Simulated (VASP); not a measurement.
# La3In in VASP: a series of runs

Runs on La3In. Level: PBEsol. Tasks: electric field gradients.

Everything below comes from runs of VASP 6.6.1. Logs are shortened: lines on timing, memory, paths and dates and some standing lists are left out, and cuts for length are marked.

## Step 1: The cell of the first run

The structure is tetragonal, space group P4/mmm (No. 123). The conventional cell has a = 5.085 Å, b = 5.085 Å, c = 5.187 Å, α = 90.00°, β = 90.00°, γ = 90.00°. La (site symmetry mmm) has 8 La at 3.60 to 3.63 Å and 4 In at 3.63 Å within 4.7 Å. La (site symmetry 4/mmm) has 4 In at 3.60 Å and 8 La at 3.63 Å within 4.7 Å. Within 4.7 Å of In (site symmetry 4/mmm) lie 12 La at 3.60 to 3.63 Å.

## Step 2: Electric field gradients, PBEsol (zz strain of +2 %)

File INCAR:

```
ALGO = Normal
EDIFF = 1E-8
ENCUT = 520
GGA = PS
ISIF = 2
ISMEAR = -1
LASPH = T
LCHARG = F
LEFG = T
LREAL = F
LWAVE = F
NBANDS = 31
NELM = 80
PREC = Accurate
SIGMA = 0.05
```

File KPOINTS:

```
k-points
0
Gamma
  7 7 7
```

File POSCAR:

```
La3In
1.0
    5.0854000000      0.0000000000      0.0000000000
    0.0000000000      5.0854000000      0.0000000000
    0.0000000000      0.0000000000      5.1871080000
La In
3 1
Direct
    0.0000000000      0.5000000000      0.5000000000
    0.5000000000      0.0000000000      0.5000000000
    0.5000000000      0.5000000000      0.0000000000
    0.0000000000      0.0000000000      0.0000000000
```

Potentials or basis: VASP PAW PBE potentials, release 64 (La, In_d).

Launch:

```bash
> cat potpaw_PBE.64/La/POTCAR potpaw_PBE.64/In_d/POTCAR > POTCAR
> mpirun -np 1 vasp_std > vasp.out
```

OUTCAR:

```text
EDIFF = 1E-8
   ENCUT = 520
   GGA = PS
   ISIF = 2
   ISMEAR = -1
   LASPH = T
   LREAL = F
   NELM = 80
   PREC = Accurate

 ion  position               nearest neighbor table
   1  0.000  0.500  0.500-   2 3.60   2 3.60   2 3.60   2 3.60   4 3.63   3 3.63   4 3.63   4 3.63
                             4 3.63   3 3.63   3 3.63   3 3.63
   2  0.500  0.000  0.500-   1 3.60   1 3.60   1 3.60   1 3.60   4 3.63   3 3.63   3 3.63   3 3.63
                             4 3.63   4 3.63   4 3.63   3 3.63
   3  0.500  0.500  0.000-   4 3.60   4 3.60   4 3.60   4 3.60   2 3.63   2 3.63   2 3.63   2 3.63
                             1 3.63   1 3.63   1 3.63   1 3.63
   4  0.000  0.000  0.000-   3 3.60   3 3.60   3 3.60   3 3.60   2 3.63   1 3.63   2 3.63   1 3.63
                             2 3.63   1 3.63   2 3.63   1 3.63

  LATTYP: Found a simple tetragonal cell.
 ALAT       =     5.0854000000
 C/A-ratio  =     1.0200000000

  Lattice vectors:

 A1 = (   5.0854000000,   0.0000000000,   0.0000000000)
 A2 = (   0.0000000000,   5.0854000000,   0.0000000000)
 A3 = (   0.0000000000,   0.0000000000,   5.1871080000)

Analysis of symmetry for initial positions (statically):
=====================================================================
 Subroutine PRICEL returns:
 Original cell was already a primitive cell.

 Routine SETGRP: Setting up the symmetry group for a
 simple tetragonal supercell.

 Subroutine GETGRP returns: Found 16 space group operations
 (whereof 16 operations were pure point group operations)
 out of a pool of 16 trial point group operations.

The static configuration has the point symmetry D_4h.

Analysis of symmetry for dynamics (positions and initial velocities):
=====================================================================
 Subroutine PRICEL returns:
 Original cell was already a primitive cell.

 Routine SETGRP: Setting up the symmetry group for a
 simple tetragonal supercell.

 Subroutine GETGRP returns: Found 16 space group operations
 (whereof 16 operations were pure point group operations)
 out of a pool of 16 trial point group operations.

The dynamic configuration has the point symmetry D_4h.

 Subroutine INISYM returns: Found 16 space group operations
 (whereof 16 operations are pure point group operations),
 and found     1 'primitive' translations

----------------------------------------------------------------------------------------

                                     Primitive cell

  volume of cell :     134.1453

  direct lattice vectors                    reciprocal lattice vectors
     5.085400000  0.000000000  0.000000000     0.196641365  0.000000000  0.000000000
     0.000000000  5.085400000  0.000000000     0.000000000  0.196641365  0.000000000
     0.000000000  0.000000000  5.187108000     0.000000000  0.000000000  0.192785652

  length of vectors
     5.085400000  5.085400000  5.187108000     0.196641365  0.196641365  0.192785652

  position of ions in fractional coordinates (direct lattice)
     0.000000000  0.500000000  0.500000000
     0.500000000  0.000000000  0.500000000
     0.500000000  0.500000000  0.000000000
     0.000000000  0.000000000  0.000000000

  ion indices of the primitive-cell ions
   primitive index   ion index
                 1           1
                 2           2
                 3           3
                 4           4

----------------------------------------------------------------------------------------

 KPOINTS: k-points

Automatic generation of k-mesh.
 Grid dimensions read from file:
 generate k-points for:    7    7    7

 Generating k-lattice:

  Cartesian coordinates                     Fractional coordinates (reciprocal lattice)
     0.028091624  0.000000000  0.000000000     0.142857143  0.000000000  0.000000000
[... 42 lines left out ...]
   number of dos      NEDOS =    301   number of ions     NIONS =      4
   total plane-waves  NPLWV =  64000
   dimension x,y,z NGX =    40 NGY =   40 NGZ =   40
   dimension x,y,z NGXF=    80 NGYF=   80 NGZF=   80
   ions per type =               3   1
   NGX,Y,Z   is equivalent  to a cutoff of  13.08, 13.08, 12.82 a.u.
   NGXF,Y,Z  is equivalent  to a cutoff of  26.15, 26.15, 25.64 a.u.
 SYSTEM =  unknown system
   PREC   = accura    normal or accurate (medium, high low for compatibility)
   ISTART =      0    job   : 0-new  1-cont  2-samecut
   ICHARG =      2    charge: 1-file 2-atom 10-const
   ISPIN  =      1    spin polarized calculation?
   LNONCOLLINEAR =      F non collinear calculations
   LSORBIT =      F    spin-orbit coupling
   LASPH  =      T    aspherical Exc in radial PAW
   ENCUT  =  520.0 eV  38.22 Ry    6.18 a.u.   9.46  9.46  9.64*2*pi/ulx,y,z
   NELM   =     80;   NELMIN=  2; NELMDL= -5     # of ELM steps
   EDIFF  = 0.1E-07   stopping-criterion for ELM
   LREAL  =      F    real-space projection
   EDIFFG = 0.1E-06   stopping-criterion for IOM
   NSW    =      0    number of steps for IOM
   IBRION =     -1    ionic relax: 0-MD 1-quasi-New 2-CG
   NFREE  =      0    steps in history (QN), initial steepest desc. (CG)
   ISIF   =      2    stress and relaxation
   ISYM   =      2    0-nonsym 1-usesym 2-fastsym
   POTIM  = 0.5000    time-step for ionic-motion
   TEBEG  =    0.0;   TEEND  =   0.0 temperature during run
   PSTRESS=    0.0 pullay stress
   NELECT =      46.0000    total number of electrons
   NUPDOWN=      -1.0000    fix difference up-down
   EMIN   =  10.00;   EMAX   =-10.00  energy-range for DOS
   EFERMI =   0.00;   METHOD = LEGACY
   ISMEAR =    -1;   SIGMA  =   0.05  broadening in eV -4-tet -1-fermi 0-gaus
   EFERMI_NEDOS =   21; number of points for ismear=-14 and -15
   IALGO  =     38    algorithm
   IMIX   =      4    mixing-type and parameters
     AMIX     =   0.40;   BMIX     =  1.00
     AMIX_MAG =   1.60;   BMIX_MAG =  1.00
  volume/ion in A,a.u.               =      33.54       226.31
  Fermi-wavevector in a.u.,A,eV,Ry     =   1.145871  2.165382 17.864716  1.313020
  Thomas-Fermi vector in A             =   2.282557
   LORBIT       =      0    0 simple, 1 ext, 2 COOP (PROOUT), +10 PAW based schemes
   GGA     = PS    functional components
   LHFCALC =     F    Hartree Fock is set to
   AEXX    =    0.0000 exact exchange contribution
   IVDW    =     0    specifies the selected vdW correction
   LEPSILON=     F    determine dielectric tensor
   LRPA    =     F    only Hartree local field effects (RPA)
 non-spin polarized calculation
  energy-cutoff  :      520.00
  volume of cell :      134.15
 maximum number of plane-waves:      3679
 NGX is ok and might be reduce to    40
   NGX = 19   NGY = 19   NGZ = 19

 number of electron      45.9999991 magnetization

 Free energy of the ion-electron system (eV)
  ---------------------------------------------------
  ext. energy  EPLUGINS =         0.00000000
  ---------------------------------------------------
  free energy    TOTEN  =       -20.23077895 eV

  energy without entropy =      -20.18382558  energy(sigma->0) =      -20.20730226

 E-fermi :   7.7556     XC(G=0):  -9.9227

 val. band max:        7.7477603160   @ k =   0.2857   0.2857   0.4286
 cond. band min:       7.7706873522   @ k =   0.4286   0.2857   0.0000
 fundamental gap:      0.0229270362
 Fermi energy:         7.7555746564

 k-point     1 :       0.0000    0.0000    0.0000
  band No.  band energies     occupation
      1     -25.1131      2.00000
      2     -24.8306      2.00000
      3     -24.8205      2.00000
      4      -9.3018      2.00000
      5      -9.2958      2.00000
      6      -9.2958      2.00000
[... 805 lines left out ...]
     30       9.5018      0.00000
     31       9.5473      0.00000

 [... further k-points ...]
[... 5 lines left out ...]
  --------------------------------------------------------------------------------------
  -------------------------------------------------------------------------------------
  Total       -2.6006311     -2.6006311     -3.0473523      0.0000000     -0.0000000      0.0000000
  in kB      -31.0608832    -31.0608832    -36.3963410      0.0000000     -0.0000000      0.0000000
  external PRESSURE =     -32.8393691 kB  Pullay stress =       0.0000000 kB

 VOLUME and BASIS-vectors are now :
 -----------------------------------------------------------------------------
  energy-cutoff  :      520.00
  volume of cell :      134.15
      direct lattice vectors                 reciprocal lattice vectors
     5.085400000  0.000000000  0.000000000     0.196641365  0.000000000  0.000000000
     0.000000000  5.085400000  0.000000000     0.000000000  0.196641365  0.000000000
     0.000000000  0.000000000  5.187108000     0.000000000  0.000000000  0.192785652

 POSITION                                       TOTAL-FORCE (eV/Angst)
 -----------------------------------------------------------------------------------
      0.00000      2.54270      2.59355         0.000000      0.000000      0.000000
      2.54270      0.00000      2.59355         0.000000      0.000000      0.000000
      2.54270      2.54270      0.00000         0.000000      0.000000      0.000000
      0.00000      0.00000      0.00000         0.000000      0.000000      0.000000
 -----------------------------------------------------------------------------------
    total drift:                                0.000000     -0.000000     -0.000000

  FREE ENERGIE OF THE ION-ELECTRON SYSTEM (eV)
  ---------------------------------------------------
  free  energy   TOTEN  =       -20.2307789492 eV

  energy  without entropy=      -20.1838255779  energy(sigma->0) =      -20.20730226

 Electric field gradients (V/A^2)
---------------------------------------------------------------------
 ion       V_xx      V_yy      V_zz      V_xy      V_xz      V_yz
---------------------------------------------------------------------
   1     119.892   -55.175   -64.717    -0.000     0.000     0.000
   2     -55.175   119.892   -64.717     0.000     0.000     0.000
   3     -68.620   -68.620   137.241     0.000     0.000     0.000
   4      -3.745    -3.745     7.490    -0.000     0.000    -0.000
---------------------------------------------------------------------

 Electric field gradients after diagonalization (V/A^2)
 (convention: |V_zz| > |V_xx| > |V_yy|)
----------------------------------------------------------------------
 ion       V_xx      V_yy      V_zz     asymmetry (V_yy - V_xx)/ V_zz
----------------------------------------------------------------------
   1     -64.717   -55.175   119.892       0.080
   2     -64.717   -55.175   119.892       0.080
   3     -68.620   -68.620   137.241       0.000
   4      -3.745    -3.745     7.490       0.000
----------------------------------------------------------------------

           NMR quadrupolar parameters

 Cq : quadrupolar parameter    Cq=e*Q*V_zz/h
 eta: asymmetry parameters     (V_yy - V_xx)/ V_zz
 Q  : nuclear electric quadrupole moment in mb (millibarn)
----------------------------------------------------------------------
 ion       Cq(MHz)       eta       Q (mb)
----------------------------------------------------------------------
   1       0.290       0.080       1.000
   2       0.290       0.080       1.000
   3       0.332       0.000       1.000
   4       0.018       0.000       1.000
----------------------------------------------------------------------
```

Run time: 6 min. Hardware: 1 thread of AMD EPYC 7R43 (Zen 3), shared host; peak memory 0.3 GiB.

What came out:

- Free energy: -20.2308 eV
- Pressure: -3.3 GPa
- Band gap on the k mesh: zero (bands 23 and 24 overlap by 0.95 eV)
- Largest electric field gradient by atom: La +119.9, +137.2 (each value once); In +7.5 V/Å²

Electric field gradients, principal values (V/Å²):
| atom | least | middle | greatest (by size) |
| --- | --- | --- | --- |
| 1 La | -55.175 | -64.717 | 119.892 |
| 2 La | -55.175 | -64.717 | 119.892 |
| 3 La | -68.620 | -68.620 | 137.241 |
| 4 In | -3.745 | -3.745 | 7.490 |

Caveat: the cell differs from its parent crystal (zz strain of +2 %); the cell stands under tension; without QUAD_EFG the Cq values of the log hold for a quadrupole moment of 1 mb, not for the nuclei; the PAW data sets were made with another functional, which shifts forces and pressure a little; spin-orbit coupling is left out, which moves the levels of the heavy elements.

## Step 3: Electric field gradients, PBEsol (equal xy, yz and zx shear strains of +2 %)

File INCAR:

```
SYSTEM = La3In
  PREC = Accurate
  ENCUT = 520
  EDIFF = 1E-8
  ISMEAR = -1
  SIGMA = 0.05
  LREAL = .False.
  LASPH = .True.
  NELM = 80
  ALGO = Normal
  ISIF = 2
  LWAVE = .False.
  LCHARG = .False.
  GGA = PS
  LEFG = .True.
  NBANDS = 31
```

File KPOINTS:

```
Automatic mesh
0
Gamma
  7 7 7
  0 0 0
```

File POSCAR:

```
La3In
1.0
    5.0854000000      0.0508540000      0.0508540000
    0.0508540000      5.0854000000      0.0508540000
    0.0508540000      0.0508540000      5.0854000000
La In
3 1
Direct
    0.0000000000      0.5000000000      0.5000000000
    0.5000000000      0.0000000000      0.5000000000
    0.5000000000      0.5000000000      0.0000000000
    0.0000000000      0.0000000000      0.0000000000
```

Potentials or basis: VASP PAW PBE potentials, release 64 (La, In_d).

Launch:

```bash
> cat potpaw_PBE.64/La/POTCAR potpaw_PBE.64/In_d/POTCAR > POTCAR
> mpirun -np 1 vasp_std > vasp.out
```

OUTCAR:

```text
SYSTEM = La3In
   PREC = Accurate
   ENCUT = 520
   EDIFF = 1E-8
   ISMEAR = -1
   LREAL = .False.
   LASPH = .True.
   NELM = 80
   ISIF = 2
   GGA = PS

 ion  position               nearest neighbor table
   1  0.000  0.500  0.500-   3 3.56   4 3.56   2 3.56   4 3.56   2 3.56   3 3.56   2 3.63   4 3.63
                             3 3.63   4 3.63   3 3.63   2 3.63
   2  0.500  0.000  0.500-   3 3.56   4 3.56   1 3.56   3 3.56   1 3.56   4 3.56   1 3.63   3 3.63
                             3 3.63   4 3.63   4 3.63   1 3.63
   3  0.500  0.500  0.000-   1 3.56   2 3.56   2 3.56   4 3.56   1 3.56   4 3.56   1 3.63   2 3.63
                             2 3.63   4 3.63   1 3.63   4 3.63
   4  0.000  0.000  0.000-   1 3.56   2 3.56   1 3.56   3 3.56   2 3.56   3 3.56   1 3.63   1 3.63
                             2 3.63   3 3.63   2 3.63   3 3.63

  LATTYP: Found a trigonal (rhomboedric) cell.
 ALAT       =     5.0859085146
 COS(alpha) =     0.0200959808

  Lattice vectors:

 A1 = (   5.0854000000,   0.0508540000,   0.0508540000)
[... 1027 lines left out ...]
      0.05085      2.56813      2.56813        -0.000000      0.000000      0.000000
      2.56813      0.05085      2.56813        -0.000000      0.000000     -0.000000
      2.56813      2.56813      0.05085         0.000000     -0.000000      0.000000
      0.00000      0.00000      0.00000         0.000000     -0.000000      0.000000
 -----------------------------------------------------------------------------------
    total drift:                                0.000000     -0.000000     -0.000000

  FREE ENERGIE OF THE ION-ELECTRON SYSTEM (eV)
  ---------------------------------------------------
  free  energy   TOTEN  =       -20.2723784117 eV

  energy  without entropy=      -20.2260289144  energy(sigma->0) =      -20.24920366

 Electric field gradients (V/A^2)
---------------------------------------------------------------------
 ion       V_xx      V_yy      V_zz      V_xy      V_xz      V_yz
---------------------------------------------------------------------
   1     131.422   -65.711   -65.711   -11.881   -11.881     7.474
   2     -65.711   131.422   -65.711   -11.881     7.474   -11.881
   3     -65.711   -65.711   131.422     7.474   -11.881   -11.881
   4       0.000     0.000     0.000     4.288     4.288     4.288
---------------------------------------------------------------------

 Electric field gradients after diagonalization (V/A^2)
 (convention: |V_zz| > |V_xx| > |V_yy|)
----------------------------------------------------------------------
 ion       V_xx      V_yy      V_zz     asymmetry (V_yy - V_xx)/ V_zz
----------------------------------------------------------------------
   1     -73.185   -59.714   132.899       0.101
   2     -73.185   -59.714   132.899       0.101
   3     -73.185   -59.714   132.899       0.101
   4      -4.288    -4.288     8.576       0.000
----------------------------------------------------------------------

           NMR quadrupolar parameters

 Cq : quadrupolar parameter    Cq=e*Q*V_zz/h
 eta: asymmetry parameters     (V_yy - V_xx)/ V_zz
 Q  : nuclear electric quadrupole moment in mb (millibarn)
----------------------------------------------------------------------
 ion       Cq(MHz)       eta       Q (mb)
----------------------------------------------------------------------
   1       0.321       0.101       1.000
   2       0.321       0.101       1.000
   3       0.321       0.101       1.000
   4       0.021       0.000       1.000
----------------------------------------------------------------------
```

It took 5.6 min on 1 thread of Intel Xeon Platinum 8488C (Sapphire Rapids), shared host; peak memory 0.36 GiB.

Results:

```
Free energy                             : -20.2724 eV
Pressure                                : -2.6 GPa
Band gap on the k mesh                  : zero (bands 23 and 24 overlap by 1.01 eV)
Largest electric field gradient by atom : La +132.9; In +8.6 V/Å²
```

Stress tensor (GPa, compression positive):
```
-2.62 -0.43 -0.43
-0.43 -2.62 -0.43
-0.43 -0.43 -2.62
```

Electric field gradients, principal values (V/Å²):
```
atom    least   middle  greatest (by size)
1 La  -59.714  -73.185             132.899
2 La  -59.714  -73.185             132.899
3 La  -59.714  -73.185             132.899
4 In   -4.288   -4.288               8.576
```

Caveat: the cell differs from its parent crystal (equal xy, yz and zx shear strains of +2 %); without QUAD_EFG the Cq values of the log hold for a quadrupole moment of 1 mb, not for the nuclei; the PAW data sets were made with another functional, which shifts forces and pressure a little; spin-orbit coupling is left out, which moves the levels of the heavy elements.
